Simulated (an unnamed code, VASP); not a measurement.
# Cross-check of MgGa35N36 between VASP and the unnamed code, part 2 of 2

Wanted: the spread between two codes on one cell, functional and k mesh.  The structure shown is the end of the VASP relaxation below.

VASP 6.6.1 and the unnamed code.

So far: Starting point; VASP: relaxation, PBEsol.

**3. The unnamed code: single point, PBEsol**

Level of this step: the unnamed code beside VASP: Kohn-Sham DFT, plane waves, PBEsol (unnamed code).

The unnamed code runs on its default PAW (the set named soft_2) files.

The same cell, functional, mesh and smearing now go to the unnamed code, which takes its cutoff from its data sets.

input.yaml reads:

```yaml
crystal:
  lattice:
    - [9.65193195, 0.0, 0.0]
    - [-4.82596597, 8.35881826, 0.0]
    - [0.0, 0.0, 10.4725957]
  atoms:
    - { symbol: Mg, position: [0.22221803, 0.11124492, 0.24943438], spin: 0.6 }
    - { symbol: Ga, position: [0.22205186, 0.11123607, 0.74954739] }
    - { symbol: Ga, position: [0.22139572, 0.44334896, 0.24941555] }
    - { symbol: Ga, position: [0.22228869, 0.44488175, 0.74950165] }
    - { symbol: Ga, position: [0.22116, 0.77819478, 0.24925348] }
    - { symbol: Ga, position: [0.22236194, 0.77770691, 0.74948768] }
    - { symbol: Ga, position: [0.55530744, 0.11223412, 0.24937689] }
    - { symbol: Ga, position: [0.55551325, 0.11091553, 0.7495391] }
    - { symbol: Ga, position: [0.55557833, 0.44324095, 0.24946807] }
    - { symbol: Ga, position: [0.55585748, 0.44475479, 0.7495276] }
    - { symbol: Ga, position: [0.55551657, 0.77773918, 0.24949536] }
    - { symbol: Ga, position: [0.55552421, 0.77775795, 0.74945022] }
    - { symbol: Ga, position: [0.89021647, 0.11248562, 0.24953197] }
    - { symbol: Ga, position: [0.88836972, 0.11094997, 0.74966118] }
    - { symbol: Ga, position: [0.88914571, 0.44453585, 0.24935967] }
    - { symbol: Ga, position: [0.88890779, 0.44453471, 0.74968496] }
    - { symbol: Ga, position: [0.89029106, 0.77817015, 0.24925731] }
    - { symbol: Ga, position: [0.8883916, 0.77754449, 0.74964311] }
    - { symbol: Ga, position: [0.11187242, 0.22164847, 0.5004965] }
    - { symbol: Ga, position: [0.11023238, 0.22268227, 0.00080279] }
    - { symbol: Ga, position: [0.11131362, 0.55595115, 0.49899796] }
    - { symbol: Ga, position: [0.11115531, 0.5555149, 0.00022861] }
    - { symbol: Ga, position: [0.11206022, 0.89087751, 0.50057984] }
    - { symbol: Ga, position: [0.11005469, 0.88757304, 0.00060913] }
    - { symbol: Ga, position: [0.44277851, 0.22164411, 0.50045253] }
    - { symbol: Ga, position: [0.44517952, 0.22260464, 0.00083584] }
    - { symbol: Ga, position: [0.4444351, 0.55535402, 0.49900005] }
    - { symbol: Ga, position: [0.44419202, 0.55514591, 0.99978999] }
    - { symbol: Ga, position: [0.44436107, 0.88907675, 0.4987431] }
    - { symbol: Ga, position: [0.44386554, 0.88865807, 0.99994341] }
    - { symbol: Ga, position: [0.7774726, 0.22227803, 0.49938264] }
    - { symbol: Ga, position: [0.77710325, 0.22179516, 0.00039611] }
    - { symbol: Ga, position: [0.77807388, 0.55593395, 0.49898601] }
    - { symbol: Ga, position: [0.77742724, 0.55539884, 0.00048095] }
    - { symbol: Ga, position: [0.77823317, 0.88932175, 0.49890129] }
    - { symbol: Ga, position: [0.77736926, 0.88880209, 3.925e-05] }
    - { symbol: "N", position: [0.22217286, 0.11137708, 0.44452353], spin: 0.6 }
    - { symbol: "N", position: [0.22185284, 0.11105887, 0.93830655] }
    - { symbol: "N", position: [0.22217031, 0.44462095, 0.43826123] }
    - { symbol: "N", position: [0.2224806, 0.44509986, 0.93740697] }
    - { symbol: "N", position: [0.22208136, 0.77807896, 0.43815166] }
    - { symbol: "N", position: [0.22227168, 0.77729677, 0.93742675] }
    - { symbol: "N", position: [0.55549728, 0.11141675, 0.43824971] }
    - { symbol: "N", position: [0.55541543, 0.11043944, 0.93749861] }
    - { symbol: "N", position: [0.55589867, 0.44459921, 0.43826794] }
    - { symbol: "N", position: [0.55581944, 0.44503305, 0.93745697] }
    - { symbol: "N", position: [0.55570169, 0.77779673, 0.43786397] }
    - { symbol: "N", position: [0.55514632, 0.77756328, 0.93796299] }
    - { symbol: "N", position: [0.88892443, 0.11163194, 0.43833972] }
    - { symbol: "N", position: [0.88775939, 0.11058359, 0.93760748] }
    - { symbol: "N", position: [0.88898639, 0.44449178, 0.43776846] }
    - { symbol: "N", position: [0.88866026, 0.44426999, 0.93824027] }
    - { symbol: "N", position: [0.88919481, 0.77805027, 0.43811544] }
    - { symbol: "N", position: [0.88762801, 0.77719503, 0.93759431] }
    - { symbol: "N", position: [0.10719898, 0.22624338, 0.18586183], spin: 0.6 }
    - { symbol: "N", position: [0.11046647, 0.22278416, 0.68944939] }
    - { symbol: "N", position: [0.11151584, 0.55585939, 0.18827201] }
    - { symbol: "N", position: [0.1108813, 0.55560828, 0.6876046] }
    - { symbol: "N", position: [0.1072956, 0.88135832, 0.18559018] }
    - { symbol: "N", position: [0.11057913, 0.88808957, 0.68952716] }
    - { symbol: "N", position: [0.45221351, 0.22619445, 0.18575396], spin: 0.6 }
    - { symbol: "N", position: [0.44520696, 0.22268405, 0.68940388] }
    - { symbol: "N", position: [0.44464095, 0.55563055, 0.18822663] }
    - { symbol: "N", position: [0.44454705, 0.55571571, 0.68758702] }
    - { symbol: "N", position: [0.44456391, 0.88885943, 0.18832424] }
    - { symbol: "N", position: [0.4445301, 0.88878934, 0.68742636] }
    - { symbol: "N", position: [0.77761118, 0.22218361, 0.18837054] }
    - { symbol: "N", position: [0.77772479, 0.22249634, 0.68787568] }
    - { symbol: "N", position: [0.77787516, 0.5557419, 0.18846463] }
    - { symbol: "N", position: [0.77797102, 0.55548052, 0.68763206] }
    - { symbol: "N", position: [0.77771583, 0.8890455, 0.188406] }
    - { symbol: "N", position: [0.77759088, 0.88884831, 0.68755796] }
hamiltonian:
  xc: pbesol
  pseudopotentials: { kind: paw }
magnetization:
  spin_polarized: true
kpoints:
  mp_grid: { grid: [2, 2, 1] }
scf:
  occupations: { method: gaussian, width: 0.05 }
  n_extra_bands: 25
output:
  forces: true
  eigenvalues: true
```

Run with:

```console
dft run input.yaml --threads 16 --pin off --max-ram 36864MiB --backend cpu --events-out ev --progress --plain --runs-dir out
```

Numbers of over 12 decimals in the logs are rounded to 6 here.

Log:

```text
Warning: the band count 348 (scf.n_extra_bands) hosts the net moment |M| = 2.4000 μB (N_el = 645) but caps the reachable moment at 2·n_bands − N_el = 51.0000 μB, below the 396 bands that the automatic rule leaves for it — a moment growing past the seed, or the majority channel's smearing tail, pins there with fewer empty majority states than that count leaves; raise or omit scf.n_extra_bands unless the cap is intended
scf.n_extra_bands = 25 over 323 filled bands (N_el = 645.0): the run solves 348 bands
Engine: dft, aarch64-unknown-linux-gnu
Pseudopotentials: kind: paw
Pseudopotential: Mg, paw, valence charge 10, recommended cutoff 420 eV (normal), Mg.paw
Pseudopotential: Ga, paw, valence charge 13, recommended cutoff 420 eV (normal), Ga.paw
Pseudopotential: N, paw, valence charge 5, recommended cutoff 420 eV (normal), N.paw
Functional definition: PBEsol
  exchange = pbesol_x
  correlation = pbesol_c
Crystal: 72 atoms, lattice volume = 844.916 Å³
Basis set: ecut = 420 eV, 16505 PW (Γ), exchange–correlation on 144×144×144 points (8 copies of the dense FFT grid, shifted against one another)
Bands: 348, of which v1, the nominal top of the filled ones, is band 323 counted from 1 (322 counted from 0)
Symmetry: 1 space group operations
Space group: P1 (ITA 1), of the structure as read, at distance tolerance 9.5e-5 Å
Magnetic group: BNS 1.1 (UNI 1), of the structure as read, at distance tolerance 9.5e-5 Å
k-points: 4
Non-local potential: Mg, projectors of the file, l = 0: 3, l = 1: 2, l = 2: 1
Non-local potential: Ga, projectors of the file, l = 0: 2, l = 1: 2, l = 2: 3, l = 3: 1
Non-local potential: N, projectors of the file, l = 0: 2, l = 1: 2, l = 2: 1
PAW form: soft (Blöchl's): semilocal exchange-correlation on the pseudo side does not see the compensation charge
PAW frozen core: Mg, regenerated for the run's functional, and the local potential with it (the file was generated under x = pbe(κ = 0.804, μ = 0.219515), c = pbe(β = 0.066725))
PAW frozen core: Ga, regenerated for the run's functional, and the local potential with it (the file was generated under x = pbe(κ = 0.804, μ = 0.219515), c = pbe(β = 0.066725))
PAW frozen core: N, regenerated for the run's functional, and the local potential with it (the file was generated under x = pbe(κ = 0.804, μ = 0.219515), c = pbe(β = 0.066725))
PAW one-centre angular grid: Mg, 110 points (default); XC on 64 Gauss nodes
PAW one-centre angular grid: Ga, 590 points (default); XC on 64 Gauss nodes
PAW one-centre angular grid: N, 110 points (default); XC on 64 Gauss nodes
Initial density: superposition of atomic densities (chi_scale 0.1, normalization cell, long waves kept (reshape's long-wave potential 0.10 eV rms))
Starting moments: Σ|m| = 2.4 μB on 4 of 72 sites
Initial wavefunctions: pseudopotential atomic-orbital guess
Functional: x = pbesol(κ = 0.804, μ = 0.123457), c = pbesol(β = 0.046)
SCF iter   1: F=—  HF=-146608.586191 eV  |F-HF|=—  |Δ(HF+E_count)|=         —  Δρ=4.98e-2 (↑4.54e-2 ↓4.98e-2)  dr2=6.96e1  dr2_m=1.18e0  M=0.210 μB ∫|m|=0.583 μB  β_m=0.30  ethr=3.10e-3  ⟨swp⟩=5.8  Hψ=12159  notcnv=0
preconditioner: auto → Kerker (q_TF=auto, 2.608 Å⁻¹)  [metal: Δε(μ)=0.041 eV  Ē_g=14.903 eV  σ=0.050 eV  W_gap=0.42  n_scr=242 (ndim 8)  ℏωp=32.2 eV  f_vac=0.000  D(μ)=12.20/eV (n_scr^D=58)]
spin=Collinear: Kerker preconditioning applied to the charge; magnetization (m = ρ↑ − ρ↓) channel mixes plain (no charge-response kernel on spin).
SCF iter   2: F=—  HF=-146597.186177 eV  |F-HF|=—  |Δ(HF+E_count)|=    1.14e1  Δρ=3.23e-2 (↑2.95e-2 ↓3.23e-2)  dr2=2.83e1  dr2_m=5.99e-1  M=0.214 μB ∫|m|=0.500 μB  β_m=0.30  ethr=3.10e-3  ⟨swp⟩=2.0  Hψ=4172  notcnv=0  defer=156
SCF iter   3: F=—  HF=-146590.474677 eV  |F-HF|=—  |Δ(HF+E_count)|=    6.71e0  Δρ=1.46e-2 (↑1.46e-2 ↓1.44e-2)  dr2=4.01e0  dr2_m=3.10e-1  M=0.248 μB ∫|m|=0.464 μB  β_m=0.30  ethr=3.10e-3  ⟨swp⟩=2.8  Hψ=5206  notcnv=0  defer=156
SCF iter   4: F=—  HF=-146589.666993 eV  |F-HF|=—  |Δ(HF+E_count)|=   8.08e-1  Δρ=5.77e-3 (↑5.34e-3 ↓5.77e-3)  dr2=5.57e-1  dr2_m=1.59e-1  M=0.233 μB ∫|m|=0.414 μB  β_m=0.30  ethr=6.22e-4  ⟨swp⟩=2.0  Hψ=3620  notcnv=0  defer=168
SCF iter   5: F=—  HF=-146589.705296 eV  |F-HF|=—  |Δ(HF+E_count)|=   3.83e-2  Δρ=4.67e-3 (↑4.41e-3 ↓4.67e-3)  dr2=3.60e-1  dr2_m=8.54e-2  M=0.204 μB ∫|m|=0.357 μB  β_m=0.30  ethr=8.63e-5  ⟨swp⟩=1.0  Hψ=2616  notcnv=0  defer=168
SCF iter   6: F=—  HF=-146589.721660 eV  |F-HF|=—  |Δ(HF+E_count)|=   1.64e-2  Δρ=2.59e-3 (↑2.57e-3 ↓2.59e-3)  dr2=4.99e-2  dr2_m=4.56e-2  M=0.189 μB ∫|m|=0.317 μB  β_m=0.30  ethr=5.58e-5  ⟨swp⟩=2.0  Hψ=5232  notcnv=0  defer=168
SCF iter   7: F=—  HF=-146589.729330 eV  |F-HF|=—  |Δ(HF+E_count)|=   7.67e-3  Δρ=1.97e-3 (↑1.90e-3 ↓1.97e-3)  dr2=3.78e-2  dr2_m=2.56e-2  M=0.160 μB ∫|m|=0.272 μB  β_m=0.30  ethr=7.74e-6  ⟨swp⟩=2.0  Hψ=3055  notcnv=0  defer=168
Mixer restart at iter 7: flushing history
spin-set hold released at iteration 7 (site moments contracting): the magnetisation degrees of freedom join the quasi-Newton model from the next iteration; the mixer history was flushed
[...]
SCF iter  15: F=—  HF=-146589.739960 eV  |F-HF|=—  |Δ(HF+E_count)|=   1.23e-6  Δρ=8.17e-6 (↑8.17e-6 ↓6.03e-6)  dr2=5.11e-6  dr2_m=7.73e-8  M=-0.001 μB ∫|m|=0.001 μB  β_m=0.77  ethr=1.73e-9  ⟨swp⟩=2.0  Hψ=5061  notcnv=0  defer=168
SCF iter  16: F=—  HF=-146589.739959 eV  |F-HF|=—  |Δ(HF+E_count)|=   1.06e-6  Δρ=3.95e-6 (↑3.46e-6 ↓3.95e-6)  dr2=2.15e-6  dr2_m=1.74e-8  M=0.000 μB ∫|m|=0.000 μB  β_m=0.87  ethr=7.92e-10  ⟨swp⟩=2.0  Hψ=4905  notcnv=0  defer=168
SCF iter  17: F=—  HF=-146589.739958 eV  |F-HF|=—  |Δ(HF+E_count)|=   3.57e-7  Δρ=2.55e-6 (↑2.55e-6 ↓2.07e-6)  dr2=5.19e-7  dr2_m=1.16e-8  M=0.000 μB ∫|m|=0.001 μB  β_m=0.84  ethr=3.33e-10  ⟨swp⟩=2.0  Hψ=4137  notcnv=0  defer=168
SCF iter  18: F=—  HF=-146589.739958 eV  |F-HF|=—  |Δ(HF+E_count)|=   7.78e-8  Δρ=1.44e-6 (↑1.44e-6 ↓1.43e-6)  dr2=1.47e-7  dr2_m=6.79e-9  M=0.000 μB ∫|m|=0.000 μB  β_m=0.85  ethr=8.04e-11  ⟨swp⟩=2.0  Hψ=4901  notcnv=0  defer=168
SCF iter  19: F=—  HF=-146589.739958 eV  |F-HF|=—  |Δ(HF+E_count)|=   1.28e-8  Δρ=7.38e-7 (↑6.42e-7 ↓7.38e-7)  dr2=3.50e-8  dr2_m=1.93e-9  M=0.000 μB ∫|m|=0.000 μB  β_m=0.93  ethr=1.55e-11  ⟨swp⟩=9.5  Hψ=11271  notcnv=0
SCF iter  20: F=-146589.739958 eV  HF=-146589.739958 eV  |F-HF|=1.78e-8  |Δ(HF+E_count)|=   2.21e-9  Δρ=5.10e-7 (↑5.10e-7 ↓4.92e-7)  dr2=1.88e-8  dr2_m=1.79e-11  M=0.000 μB ∫|m|=0.000 μB  ethr=5.43e-12  ⟨swp⟩=3.0  Hψ=7668  notcnv=0
SCF 1 converged in 20 iterations: F = -146589.739958 eV  dr2 = 1.88e-8
  greatest PAW one-centre occupation: 1.000 electrons in one spin orbital (limit 2), on the Mg atom at site 0 (counted from 0), in its partial waves of l = 0
WARN: the starting moments were not kept: the SCF closed with an absolute magnetisation of 1.5e-5 μB, where they sum to 2.4 μB in size (4 sites). That is at most 0.1 of that sum. Measured as dr2_m measures the in/out step, that magnetisation stands 7.1e-12 eV from none, at or under the dr2_threshold of 1.0e-7 eV: it is no larger than a step whose dr2_m would equal this threshold. The system may hold no moment; this S [...]
SCF converged after 20 iterations
Magnetization: 0.0000 μB (322.5000 up, 322.5000 down)
Absolute magnetization: 0.0000 μB (∫|ρ↑−ρ↓|, with the PAW one-centre terms)
Spin contamination: 0.0000 ħ² per cell (⟨S²⟩ above its minimum at these occupations)
Per-site moments (μB) at R_I (Å): [(1.2419590982530215e-8, 0.839264), (-2.392698013844075e-8, 0.811926), (-1.2791944793349285e-8, 0.797658), (-1.2867062362696405e-8, 0.808549), (-5.164586094684988e-8, 0.797538), (-1.4843023026536556e-8, 0.808643), (-7.994834589972705e-9, 0.797572), (-9.814581519325352e-9, 0.808589), (-1.3843870616608533e-8, 0.797653), (-1.3121667431843739e-8, 0.808556), (-2.30792264207453e-8, 0.81002 [...]
Free energy (F): -146589.739958 eV
Harris-Foulkes:  -146589.739958 eV  (|F-HF|=1.78e-8)
Internal energy: -146589.724245 eV  (E = F + TS)
E sigma→0 (E₀):  -146589.732102 eV
Entropy (-TS):   -0.015713 eV (-0.218 meV/atom)
Fermi energy:    9.066368 eV
--- Per-component energies (eV) ---
  E_band       = -828.443270
  E_kinetic    = 8798.729854
  E_local      = -70892.497206  (includes V_loc(G=0)·N_el)
  E_nonlocal   = 16780.985873
  E_hartree    = 32306.264106
  E_xc         = -4541.536099
  E_vxc        = -4777.894317  (∫ρ·V_xc dr)
  E_paw        = -73064.020824  (= ΣΔE_a)
  E_vpaw       = -15350.293756  (= ΣTr[D̂ρ^β])
  E_aug_tail   = 0.002452  (compensation charges beyond the density's cutoff)
  E_ewald      = -56008.927045
  E_core_change = 31.274644  (= ΣΔE_core)
  E_smearing   = -0.015713  (= −TS)
  E_closure    = 0.000000  (closes the sum)
  Σ components = -146589.739958   (vs F -146589.739958, Δ=0.00e0)
--- Forces (eV/Å), atoms counted from 1 ---
  atom   1  Mg    -0.00101942     0.00063917    -0.00409103
  atom   2  Ga     0.00259015     0.00177720     0.03959640
  atom   3  Ga    -0.03882924    -0.08641947    -0.04534099
  atom   4  Ga    -0.00258859    -0.01171863     0.02053146
  atom   5  Ga    -0.08790223     0.01521032    -0.03546503
  atom   6  Ga    -0.01265054    -0.00294088     0.02346761
  atom   7  Ga    -0.05745194     0.07079043    -0.03673034
  atom   8  Ga    -0.00424023     0.00901075     0.02823624
  atom   9  Ga     0.01947902    -0.08419038    -0.04813683
  atom  10  Ga    -0.00311432    -0.00893371     0.02240535
  atom  11  Ga     0.01189945     0.00178648     0.00179460
  atom  12  Ga    -0.00588503     0.00215954    -0.00225405
  atom  13  Ga     0.05274760     0.05469150    -0.05025065
  atom  14  Ga     0.00688610     0.01579108     0.02480867
  atom  15  Ga    -0.00947683     0.00172645    -0.03168685
  atom  16  Ga     0.00036830    -0.00175200     0.01272304
  atom  17  Ga     0.08314671     0.01991029    -0.03323051
  atom  18  Ga     0.01702670     0.00116565     0.02199776
  atom  19  Ga     0.07020467    -0.03961673    -0.02780008
  atom  20  Ga    -0.01519660     0.00828881     0.06580117
  atom  21  Ga     0.00894364    -0.00658367     0.03821295
  atom  22  Ga     0.00110567     0.00415303    -0.00044385
  atom  23  Ga    -0.00596455     0.07725097    -0.03592124
  atom  24  Ga     0.01070111     0.00063516     0.06606782
[...]
atom  65  N     -0.00533619    -0.00222728    -0.01456353
  atom  66  N     -0.00447996     0.00085391     0.00122250
  atom  67  N      0.00477634    -0.01013098    -0.00554072
  atom  68  N      0.00085040    -0.00693936    -0.00757479
  atom  69  N     -0.00744146     0.00072250    -0.01200629
  atom  70  N     -0.01153985     0.00781159    -0.00467549
  atom  71  N     -0.01158015    -0.00907824    -0.01574061
  atom  72  N     -0.00387497    -0.00085596    -0.00330464
  max |Σ_I F_I| component: 1.17e-5 eV/Å
--- Band table (eV; the first three rows and the last of 8) ---
  k-point 0 ↑: bands = [... 319 lower, 8.6984, 9.0528, 9.0988, 9.0999, 10.7948, 13.0353, 13.0689, 13.2086, ... 21 higher]
  k-point 1 ↑: bands = [... 319 lower, 8.7434, 8.8028, 8.8393, 8.9396, 12.2866, 12.3652, 13.2940, 13.3240, ... 21 higher]
  k-point 2 ↑: bands = [... 319 lower, 8.7439, 8.8037, 8.8394, 8.9398, 12.2874, 12.3649, 13.2965, 13.3257, ... 21 higher]
  k-point 3 ↓: bands = [... 319 lower, 8.7435, 8.8030, 8.8392, 8.9391, 12.2869, 12.3648, 13.2940, 13.3238, ... 21 higher]
```

Wall time 37 s (16 threads of Arm Neoverse V2, shared host); peak memory 9 GiB; 9.3 min of CPU time.

In the SCF lines HF is the Harris–Foulkes energy and dr2 the Hartree energy of the density residual, in eV; the loop may stop once dr2 is under the threshold and the program's other checks hold. Hψ counts applications of the Hamiltonian.

**4. Comparison**

Known differences besides the PAW data sets themselves: the data sets hold 645 valence electrons in the unnamed code (default PAW (the set named soft_2) files) and 287 in VASP; the cutoff is 420 eV in the unnamed code and 400 eV in VASP (PREC = Normal, projectors in real space); the unnamed code makes its cores anew for this functional, VASP keeps those of its PBE data sets; VASP leaves aspherical gradient terms in its spheres out (LASPH is not set), the unnamed code keeps them. Total energies have different zeros and are not compared.

At this near-relaxed geometry the largest component of a force difference is 365 meV/Å.

**5. Further runs**

The difference is large enough to ask for its cause, so further runs change the set-up of one program at a time, as the table lists.

```
                                                           run  r.m.s. force difference (meV/Å)
                                                      as above                               56
cores kept as stored, as VASP does, whose cores stay as stored                               56
                   norm-conserving potentials (cutoff 1143 eV)                               57
```

Wall times of the further runs, in the table's order: the unnamed code 37 s and the unnamed code 2.4 min, on 16 threads of Arm Neoverse V2, shared host.

**6. Summary of results**

```yaml
r_m_s_force_difference_single_point_pbesol: 56 meV/Å
```

**Reading.** The r.m.s. force difference is 56 meV/Å (single point, PBEsol), beyond the 12 meV/Å picked in this series as the mark of a large difference. For single point, PBEsol: no further run halves the r.m.s. force difference; only the unnamed code's side was varied. 1 further run on this material is not shown. Differences of this kind measure data sets and numerical settings, not the functional's error against experiment.

[Lines on the potential files, build, host, timing and source positions are cut from VASP's logs without a mark.]

[Logs are printed without paths, hosts, clocks, repeated set-up lines and the standing remarks that a program may print on its own settings, such as how far it seeks lower states.]

[Hosts, paths, dates, database ids (printed as entryN), source tags and the programs' standing remarks are cut or masked in the printed files.]
